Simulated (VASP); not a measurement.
# A VASP study of TaS2 (PBEsol): structure first, properties next, part 3 of 4

Aim: relax TaS2 with PBEsol, compute its properties on that cell and hold them against experiment. The start is a cell from a database of measured crystal structures.

VASP 6.6.1; PBEsol; plane waves and PAW (Ta_pv, S).

Still holding for the runs below: This run has no spin polarisation. Its electron count is odd, so without a moment it is a metal by construction.

So far. Step 3 (Single point with fields (PBEsol)): In this run the pressure is -0.03 GPa, small enough to go on. Step 4 (Bands along the symmetry lines (PBEsol)): There is no gap at this level.

**5. Density of states (PBEsol)**

Here the states are counted by energy and projected on the atoms. The mesh is finer than in the run before.

The input, INCAR:

```
SYSTEM = TaS2
PREC = Accurate
ENCUT = 400
EDIFF = 1E-06
NELM = 100
ISMEAR = -5
SIGMA = 0.05
LREAL = .FALSE.
ALGO = Normal
GGA = PS
NBANDS = 24
LASPH = .TRUE.
LORBIT = 11
LWAVE = .FALSE.
LCHARG = .FALSE.
KPAR = 2
NEDOS = 2001
```

The input, POSCAR:

```
TaS2
1.0
    3.3200823128      0.0000000000      0.0000000000
   -1.6600411564      2.8752756255      0.0000000000
    0.0000000000      0.0000000000      5.9360998894
Ta S
1 2
Direct
    0.0000000000      0.0000000000      0.0000000000
    0.3333333333      0.6666666667      0.2595803480
    0.6666666667      0.3333333333      0.7404196520
```

The input, KPOINTS:

```
Automatic mesh
0
Gamma
14 14 7
0 0 0
```

PAW data sets: Ta_pv and S (PBE family, release 64).

Launch:

```bash
$ mpirun -np 2 vasp_std
```

Log:

```text
[... set-up lines as in an earlier step ...]
 entering main loop
       N       E                     dE             d eps       ncg     rms          rms(c)
DAV:   1     0.133299258350E+03    0.13330E+03   -0.93769E+03  6912   0.705E+02
DAV:   2    -0.199836448165E+02   -0.15328E+03   -0.14777E+03  8400   0.220E+02
DAV:   3    -0.259592813380E+02   -0.59756E+01   -0.59431E+01  9056   0.424E+01
DAV:   4    -0.260185666738E+02   -0.59285E-01   -0.59282E-01  8088   0.467E+00
DAV:   5    -0.260194595039E+02   -0.89283E-03   -0.89300E-03  9384   0.568E-01    0.200E+01
DAV:   6    -0.247200086019E+02    0.12995E+01   -0.39534E+00  8120   0.105E+01    0.100E+01
DAV:   7    -0.245970685755E+02    0.12294E+00   -0.50536E-01  7504   0.369E+00    0.439E+00
DAV:   8    -0.245795082261E+02    0.17560E-01   -0.15740E-01  9168   0.195E+00    0.100E+00
DAV:   9    -0.245758252422E+02    0.36830E-02   -0.10044E-02  8072   0.596E-01    0.336E-01
DAV:  10    -0.245758699197E+02   -0.44678E-04   -0.18372E-03  8896   0.206E-01    0.115E-01
DAV:  11    -0.245758517476E+02    0.18172E-04   -0.18476E-04  7832   0.686E-02    0.378E-02
DAV:  12    -0.245758655733E+02   -0.13826E-04   -0.14245E-05  8728   0.240E-02    0.118E-02
DAV:  13    -0.245758649222E+02    0.65112E-06   -0.33261E-06  8472   0.101E-02
   1 F= -.24575865E+02 E0= -.24575865E+02  d E =0.000000E+00
 -----------------------------------------------------------------------------
|                                                                             |
|           W    W    AA    RRRRR   N    N  II  N    N   GGGG   !!!           |
|           W    W   A  A   R    R  NN   N  II  NN   N  G    G  !!!           |
|           W    W  A    A  R    R  N N  N  II  N N  N  G       !!!           |
|           W WW W  AAAAAA  RRRRR   N  N N  II  N  N N  G  GGG   !            |
|           WW  WW  A    A  R   R   N   NN  II  N   NN  G    G                |
|           W    W  A    A  R    R  N    N  II  N    N   GGGG   !!!           |
|                                                                             |
|     Tetrahedron method does not include variations of the Fermi             |
|     occupations, so forces and stress will be inaccurate. We suggest        |
|     using a different smearing scheme ISMEAR = 1 or 2 for metals in         |
|     relaxations.                                                            |
|                                                                             |
 -----------------------------------------------------------------------------
```

It took 25 s on 2 MPI ranks of Intel Xeon 6975P-C (Granite Rapids), shared host; peak memory 0.46 GiB; 43 s of CPU time.

Parts of OUTCAR (step 5):

```text
   k-points           NKPTS =    144   k-points in BZ     NKDIM =    144   number of bands    NBANDS=     24

   NELECT =      23.0000    total number of electrons

 E-fermi :   5.5834

 k-point     1 :       0.0000    0.0000    0.0000
  band No.  band energies     occupation
    ...
      8       1.8086      2.00000
      9       4.2929      2.00000
     10       5.0587      2.00000
     11       5.0587      2.00000
     12       5.5117      1.27052
     13       5.7807      0.00000
     14       5.7807      0.00000
     15       9.4464      0.00000
     16       9.4464      0.00000
     17      10.9438      0.00000
    ...

  Total       -0.0367483     -0.0367483      0.0143833      0.0000000     -0.0000000      0.0000000
  in kB       -1.0390066     -1.0390066      0.4066683      0.0000000     -0.0000000      0.0000000
  external PRESSURE =      -0.5571150 kB  Pullay stress =       0.0000000 kB

 POSITION                                       TOTAL-FORCE (eV/Angst)
 -----------------------------------------------------------------------------------
      0.00000      0.00000      0.00000        -0.000000      0.000000      0.000000
     -0.00000      1.91685      1.54089        -0.000000      0.000000     -0.000756
      1.66004      0.95843      4.39521         0.000000     -0.000000      0.000756
 -----------------------------------------------------------------------------------
    total drift:                               -0.000000     -0.000000      0.000000

  FREE ENERGIE OF THE ION-ELECTRON SYSTEM (eV)
  ---------------------------------------------------
  free  energy   TOTEN  =       -24.5758649222 eV

  energy  without entropy=      -24.5758649222  energy(sigma->0) =      -24.57586492

[... 6 parts as in an earlier step ...]

[... 10 further parts left out ...]
```

With tetrahedra the forces and stress of a metal are not exact derivatives of the energy.

Numbers from this step:

| Property | Result |
| --- | --- |
| irreducible k-points | 144 |
| free energy (TOTEN) | -24.58 eV |
| Fermi energy | 5.583 eV |
| pressure | -0.05571 GPa |
| DOS at the Fermi level | 1.609 states/eV/cell |

The density of states has structure finer than the step of the table below, so its rows give means over 1 eV, whole bins alone (the curve runs from -12.0 to 7.88 eV). Peaks (eV: height): total -4.3: 3.79, -3.8: 5.68, -3.7: 5.44, 3.0: 3.66; Ta d -3.7: 1.50, 0.2: 0.983, 3.0: 2.81, 3.9: 1.56; S p -4.3: 1.29, -3.8: 2.14, -3.7: 1.97, -2.4: 1.19; Ta p -5.4: 0.115, -3.9: 0.104, -3.0: 0.0919, 7.5: 0.0849; S s -4.3: 0.0779, -3.8: 0.0801, 3.6: 0.0985, 6.8: 0.142.

States under -12.0 eV and over 7.9 eV are left out. The density of states by energy, zero at the Fermi level; means over each step; values in states/eV/cell:

```csv
energy (eV),total,Ta d,S p,Ta p,S s,Ta s
-8,0,0,0,0,0,0
-7,0.357,0.0376,0.102,0.00118,0.00593,0.0310
-6,1.68,0.201,0.507,0.0180,0.0394,0.101
-5,2.11,0.285,0.705,0.0568,0.0401,0.0447
-4,3.70,0.787,1.33,0.0689,0.0594,0.0263
-3,2.18,0.245,0.921,0.0720,0.0352,0.0155
-2,1.70,0.164,0.794,0.0528,0.0187,0.00605
-1,0.673,0.208,0.202,0.00683,0.00684,0.00437
0,1.33,0.646,0.212,0.00603,0.0112,0.00927
1,1.34,0.649,0.261,0.00427,0.00821,0.00425
2,1.59,0.966,0.210,0.00219,0.00870,0.00683
3,1.38,0.999,0.0858,0.00118,0.00616,0.0285
4,2.51,1.11,0.394,0.0120,0.0569,0.0232
5,1.30,0.489,0.153,0.0193,0.0408,0.0456
6,1.44,0.244,0.153,0.0374,0.0727,0.111
7,2.10,0.200,0.285,0.0658,0.121,0.186
```

The finer mesh and the other smearing move the Fermi level by +0.06 eV from the 9×9×5 run, one measure of the sampling error in the zero of the bands above. Of the states within 0.3 eV of the Fermi level, the largest shares in the PAW spheres are Ta d 49 % and S p 15 %. The rest lies in smaller channels or between the spheres.

**6. Volume scan with PBEsol, volume scale 0.94**

An equation of state needs energies on both sides of the minimum, all on one mesh and cutoff.

The input, INCAR:

```
SYSTEM = TaS2
PREC = Accurate
ENCUT = 400
EDIFF = 1E-06
NELM = 100
ISMEAR = 0
SIGMA = 0.05
LREAL = .FALSE.
ALGO = Normal
GGA = PS
NBANDS = 17
LASPH = .TRUE.
LORBIT = 11
LWAVE = .FALSE.
LCHARG = .FALSE.
KPAR = 2
ISIF = 2
```

The input, POSCAR:

```
TaS2
1.0
    3.2523065134      0.0000000000      0.0000000000
   -1.6261532567      2.8165800615      0.0000000000
    0.0000000000      0.0000000000      5.8149209916
Ta S
1 2
Direct
    0.0000000000      0.0000000000      0.0000000000
    0.3333333333      0.6666666667      0.2595803480
    0.6666666667      0.3333333333      0.7404196520
```

The input, KPOINTS:

```
Automatic mesh
0
Gamma
9 9 5
0 0 0
```

Launch:

```bash
$ mpirun -np 2 vasp_std
```

Log:

```text
[... set-up lines as in an earlier step ...]
 entering main loop
       N       E                     dE             d eps       ncg     rms          rms(c)
DAV:   1     0.128907406491E+03    0.12891E+03   -0.10104E+04  1700   0.101E+03
DAV:   2    -0.205071778834E+02   -0.14941E+03   -0.14671E+03  2218   0.272E+02
DAV:   3    -0.257239998500E+02   -0.52168E+01   -0.51680E+01  2235   0.507E+01
DAV:   4    -0.257819786576E+02   -0.57979E-01   -0.57937E-01  2245   0.560E+00
DAV:   5    -0.257827805587E+02   -0.80190E-03   -0.80179E-03  2359   0.663E-01    0.227E+01
DAV:   6    -0.246143787673E+02    0.11684E+01   -0.45382E+00  2030   0.138E+01    0.116E+01
DAV:   7    -0.244904389895E+02    0.12394E+00   -0.78466E-01  1921   0.513E+00    0.417E+00
DAV:   8    -0.244762805495E+02    0.14158E-01   -0.14983E-01  2251   0.248E+00    0.117E+00
DAV:   9    -0.244731775838E+02    0.31030E-02   -0.76779E-03  2143   0.640E-01    0.442E-01
DAV:  10    -0.244727466611E+02    0.43092E-03   -0.41003E-03  1968   0.406E-01    0.781E-02
DAV:  11    -0.244727692030E+02   -0.22542E-04   -0.32616E-04  2031   0.115E-01    0.370E-02
DAV:  12    -0.244727793340E+02   -0.10131E-04   -0.79931E-05  2122   0.632E-02    0.224E-02
DAV:  13    -0.244727737752E+02    0.55589E-05   -0.26830E-05  1995   0.356E-02    0.475E-03
DAV:  14    -0.244727738730E+02   -0.97817E-07   -0.11716E-06  1114   0.794E-03
   1 F= -.24472774E+02 E0= -.24471534E+02  d E =-.247954E-02
```

Wall time 7.4 s (2 MPI ranks); peak memory 0.32 GiB; 13 s of CPU time.

From OUTCAR (step 6):

```text
   ENCUT  =  400.0 eV  29.40 Ry    5.42 a.u.   5.30  5.30  9.48*2*pi/ulx,y,z

   NELECT =      23.0000    total number of electrons

 E-fermi :   6.1641

 k-point     1 :       0.0000    0.0000    0.0000
  band No.  band energies     occupation
    ...
      8       2.2464      2.00000
      9       4.9585      2.00000
     10       5.7890      2.00000
     11       5.7890      2.00000
     12       6.0876      1.96955
     13       6.4137      0.00000
     14       6.4137      0.00000
     15      10.3587      0.00000
     16      10.3587      0.00000
     17      11.6810      0.00000

  Total        3.1526654      3.1526654      3.3845206      0.0000000      0.0000000      0.0000000
  in kB       94.8267964     94.8267964    101.8006041      0.0000000      0.0000000      0.0000000
  external PRESSURE =      97.1513990 kB  Pullay stress =       0.0000000 kB

 POSITION                                       TOTAL-FORCE (eV/Angst)
 -----------------------------------------------------------------------------------
      0.00000      0.00000      0.00000        -0.000000      0.000000      0.000000
     -0.00000      1.87772      1.50944         0.000000      0.000000      1.064528
      1.62615      0.93886      4.30548        -0.000000      0.000000     -1.064528
 -----------------------------------------------------------------------------------
    total drift:                               -0.000000     -0.000000      0.000000

  FREE ENERGIE OF THE ION-ELECTRON SYSTEM (eV)
  ---------------------------------------------------
  free  energy   TOTEN  =       -24.4727738730 eV

  energy  without entropy=      -24.4702943367  energy(sigma->0) =      -24.47153410

[... 4 parts as in an earlier step ...]

[... 12 further parts left out ...]
```

The scan keeps the cell's shape and the fractional positions fixed.

Numbers from this step:

| Property | Result |
| --- | --- |
| SCF cycles | 14 |
| bands | 17 |
| irreducible k-points | 50 |
| free energy (TOTEN) | -24.47 eV |
| energy at zero smearing | -24.47 eV |
| Fermi energy | 6.164 eV |
| pressure | 9.715 GPa |

Force by atom:

```csv
atom,x (eV/Å),y (eV/Å),z (eV/Å),size
Ta1,0.00,0.00,0.00,0.00
S2,0.00,0.00,1.06,1.06
S3,0.00,0.00,-1.06,1.06
```

The pressure here is 9.72 GPa.

**7. Volume scan with PBEsol, volume scale 0.96**

INCAR is that of step 6.

The input, POSCAR:

```
TaS2
1.0
    3.2752108350      0.0000000000      0.0000000000
   -1.6376054175      2.8364157859      0.0000000000
    0.0000000000      0.0000000000      5.8558724887
Ta S
1 2
Direct
    0.0000000000      0.0000000000      0.0000000000
    0.3333333333      0.6666666667      0.2595803480
    0.6666666667      0.3333333333      0.7404196520
```

KPOINTS is that of step 6.

Launch:

```bash
$ mpirun -np 2 vasp_std
```

Log:

```text
[... set-up lines as in an earlier step ...]
 entering main loop
       N       E                     dE             d eps       ncg     rms          rms(c)
DAV:   1     0.124739020887E+03    0.12474E+03   -0.10201E+04  1708   0.101E+03
DAV:   2    -0.209261464242E+02   -0.14567E+03   -0.14314E+03  2253   0.269E+02
DAV:   3    -0.258339854333E+02   -0.49078E+01   -0.48715E+01  2174   0.493E+01
DAV:   4    -0.258842932369E+02   -0.50308E-01   -0.50283E-01  2329   0.543E+00
DAV:   5    -0.258851156844E+02   -0.82245E-03   -0.82231E-03  2236   0.659E-01    0.217E+01
DAV:   6    -0.246719401511E+02    0.12132E+01   -0.49101E+00  2022   0.142E+01    0.111E+01
DAV:   7    -0.245478297528E+02    0.12411E+00   -0.79456E-01  1882   0.512E+00    0.421E+00
DAV:   8    -0.245324409763E+02    0.15389E-01   -0.15300E-01  2279   0.251E+00    0.113E+00
DAV:   9    -0.245294860093E+02    0.29550E-02   -0.72572E-03  2177   0.624E-01    0.458E-01
DAV:  10    -0.245290383183E+02    0.44769E-03   -0.40653E-03  2017   0.405E-01    0.739E-02
DAV:  11    -0.245290608216E+02   -0.22503E-04   -0.36341E-04  1922   0.119E-01    0.359E-02
DAV:  12    -0.245290697678E+02   -0.89462E-05   -0.63620E-05  2168   0.565E-02    0.166E-02
DAV:  13    -0.245290667399E+02    0.30279E-05   -0.20895E-05  2034   0.310E-02    0.428E-03
DAV:  14    -0.245290668094E+02   -0.69513E-07   -0.10031E-06  1067   0.781E-03
   1 F= -.24529067E+02 E0= -.24527714E+02  d E =-.270639E-02
```

It took 8 s on 2 MPI ranks; peak memory 0.32 GiB; 13 s of CPU time.

Parts of OUTCAR (step 7):

```text
   ENCUT  =  400.0 eV  29.40 Ry    5.42 a.u.   5.34  5.34  9.55*2*pi/ulx,y,z

   NELECT =      23.0000    total number of electrons

 E-fermi :   5.9429

 k-point     1 :       0.0000    0.0000    0.0000
  band No.  band energies     occupation
    ...
      8       2.0951      2.00000
      9       4.7288      2.00000
     10       5.5363      2.00000
     11       5.5363      2.00000
     12       5.8887      1.87450
     13       6.1946      0.00000
     14       6.1946      0.00000
     15      10.0442      0.00000
     16      10.0442      0.00000
     17      11.4263      0.00000

  Total        2.0250562      2.0250562      2.1870947      0.0000000      0.0000000      0.0000000
  in kB       59.6412709     59.6412709     64.4135748      0.0000000      0.0000000      0.0000000
  external PRESSURE =      61.2320389 kB  Pullay stress =       0.0000000 kB

 POSITION                                       TOTAL-FORCE (eV/Angst)
 -----------------------------------------------------------------------------------
      0.00000      0.00000      0.00000         0.000000      0.000000     -0.000000
     -0.00000      1.89094      1.52007         0.000000      0.000000      0.683156
      1.63761      0.94547      4.33580        -0.000000     -0.000000     -0.683156
 -----------------------------------------------------------------------------------
    total drift:                               -0.000000     -0.000000      0.000000

  FREE ENERGIE OF THE ION-ELECTRON SYSTEM (eV)
  ---------------------------------------------------
  free  energy   TOTEN  =       -24.5290668094 eV

  energy  without entropy=      -24.5263604167  energy(sigma->0) =      -24.52771361

[... 3 parts as in an earlier step ...]

[... 13 further parts left out ...]
```

Numbers from this step:

| Item | Value |
| --- | --- |
| free energy (TOTEN) | -24.53 eV |
| energy at zero smearing | -24.53 eV |
| Fermi energy | 5.943 eV |
| pressure | 6.123 GPa |

Force by atom:

```csv
atom,x (eV/Å),y (eV/Å),z (eV/Å),size
Ta1,0.000,0.000,0.000,0.000
S2,0.000,0.000,0.683,0.683
S3,0.000,0.000,-0.683,0.683
```

The pressure falls from 9.72 to 6.12 GPa.

The run ends at a pressure of 6.12 GPa, with forces up to 0.68 eV/Å.

**8. Volume scan with PBEsol, volume scale 0.98**

INCAR is that of step 7.

The input, POSCAR:

```
TaS2
1.0
    3.2977992098      0.0000000000      0.0000000000
   -1.6488996049      2.8559778922      0.0000000000
    0.0000000000      0.0000000000      5.8962590924
Ta S
1 2
Direct
    0.0000000000      0.0000000000      0.0000000000
    0.3333333333      0.6666666667      0.2595803480
    0.6666666667      0.3333333333      0.7404196520
```

KPOINTS is that of step 7.

Launch:

```bash
$ mpirun -np 2 vasp_std
```

Log:

```text
[... set-up lines as in an earlier step ...]
 entering main loop
       N       E                     dE             d eps       ncg     rms          rms(c)
DAV:   1     0.127962028671E+03    0.12796E+03   -0.10223E+04  1708   0.101E+03
DAV:   2    -0.207743313879E+02   -0.14874E+03   -0.14614E+03  2233   0.272E+02
DAV:   3    -0.259088547028E+02   -0.51345E+01   -0.51112E+01  2197   0.502E+01
DAV:   4    -0.259647035233E+02   -0.55849E-01   -0.55819E-01  2280   0.566E+00
[...]
DAV:  12    -0.245612420828E+02   -0.10188E-04   -0.46108E-05  2200   0.495E-02    0.142E-02
DAV:  13    -0.245612404542E+02    0.16286E-05   -0.15916E-05  2041   0.267E-02    0.402E-03
DAV:  14    -0.245612405242E+02   -0.69987E-07   -0.98836E-07  1055   0.751E-03
   1 F= -.24561241E+02 E0= -.24559842E+02  d E =-.279724E-02
```

Run time: 7.4 s. Hardware: 2 MPI ranks; peak memory 0.32 GiB; 12 s of CPU time.

From OUTCAR (step 8):

```text
  Total        0.9704537      0.9704537      1.0617209      0.0000000     -0.0000000      0.0000000
  in kB       27.9981785     27.9981785     30.6312950      0.0000000     -0.0000000      0.0000000
  external PRESSURE =      28.8758840 kB  Pullay stress =       0.0000000 kB

 POSITION                                       TOTAL-FORCE (eV/Angst)
 -----------------------------------------------------------------------------------
      0.00000      0.00000      0.00000         0.000000      0.000000      0.000000
     -0.00000      1.90399      1.53055        -0.000000      0.000000      0.328990
      1.64890      0.95199      4.36571         0.000000     -0.000000     -0.328990
 -----------------------------------------------------------------------------------
    total drift:                               -0.000000     -0.000000      0.000000

  FREE ENERGIE OF THE ION-ELECTRON SYSTEM (eV)
  ---------------------------------------------------
  free  energy   TOTEN  =       -24.5612405242 eV

  energy  without entropy=      -24.5584432809  energy(sigma->0) =      -24.55984190

[... 1 part as in an earlier step ...]

[... 2 further parts left out ...]
[key lines of the parts left out:]
E-fermi :   5.7301
```

The pressure falls from 6.12 to 2.89 GPa.

The run ends at a pressure of 2.89 GPa, with forces up to 0.33 eV/Å.

**9. Volume scan with PBEsol, volume scale 1**

INCAR is that of step 8.

The input, POSCAR:

```
TaS2
1.0
    3.3200823128      0.0000000000      0.0000000000
   -1.6600411564      2.8752756255      0.0000000000
    0.0000000000      0.0000000000      5.9360998894
Ta S
1 2
Direct
    0.0000000000      0.0000000000      0.0000000000
    0.3333333333      0.6666666667      0.2595803480
    0.6666666667      0.3333333333      0.7404196520
```

KPOINTS is that of step 8.

Launch:

```bash
$ mpirun -np 2 vasp_std
```

Log:

```text
[... set-up lines as in an earlier step ...]
 entering main loop
       N       E                     dE             d eps       ncg     rms          rms(c)
DAV:   1     0.128011391094E+03    0.12801E+03   -0.10070E+04  1700   0.998E+02
DAV:   2    -0.207352080028E+02   -0.14875E+03   -0.14652E+03  2193   0.269E+02
DAV:   3    -0.259715565417E+02   -0.52363E+01   -0.51876E+01  2259   0.501E+01
DAV:   4    -0.260254371550E+02   -0.53881E-01   -0.53846E-01  2302   0.555E+00
[...]
DAV:  12    -0.245716701038E+02   -0.11654E-04   -0.37912E-05  2116   0.462E-02    0.126E-02
DAV:  13    -0.245716688945E+02    0.12092E-05   -0.13258E-05  2079   0.245E-02    0.421E-03
DAV:  14    -0.245716689749E+02   -0.80361E-07   -0.96462E-07  1091   0.706E-03
   1 F= -.24571669E+02 E0= -.24570248E+02  d E =-.284201E-02
```

It took 7.4 s on 2 MPI ranks; peak memory 0.32 GiB; 13 s of CPU time.

Parts of OUTCAR (step 9):

```text
  Total       -0.0174335     -0.0174335      0.0041114      0.0000000     -0.0000000      0.0000000
  in kB       -0.4929086     -0.4929086      0.1162442      0.0000000     -0.0000000      0.0000000
  external PRESSURE =      -0.2898576 kB  Pullay stress =       0.0000000 kB

 POSITION                                       TOTAL-FORCE (eV/Angst)
 -----------------------------------------------------------------------------------
      0.00000      0.00000      0.00000         0.000000      0.000000     -0.000000
     -0.00000      1.91685      1.54089         0.000000     -0.000000      0.000087
      1.66004      0.95843      4.39521        -0.000000      0.000000     -0.000087
 -----------------------------------------------------------------------------------
    total drift:                               -0.000000     -0.000000      0.000000

  FREE ENERGIE OF THE ION-ELECTRON SYSTEM (eV)
  ---------------------------------------------------
  free  energy   TOTEN  =       -24.5716689749 eV

  energy  without entropy=      -24.5688269690  energy(sigma->0) =      -24.57024797

[... 2 parts as in an earlier step ...]

[... 1 further part left out ...]
[key lines of the parts left out:]
E-fermi :   5.5251
```

The pressure falls from 2.89 to -0.03 GPa.

The run ends at a pressure of -0.03 GPa.

(Part 3 of 4 ends here.)

[Lines on the potential files, build, host, timing and source positions are cut from VASP's logs without a mark.]

[Logs are printed without paths, hosts, clocks, repeated set-up lines and the standing remarks that a program may print on its own settings, such as how far it seeks lower states.]

[Hosts, paths, dates, database ids (printed as entryN), source tags and the programs' standing remarks are cut or masked in the printed files.]

[A measured line is paired with the nearest computed mode of its activity, which favours agreement.]

[In band tables of VASP the shares of atoms and orbitals are scaled to a sum of 1 inside the atoms' spheres.]
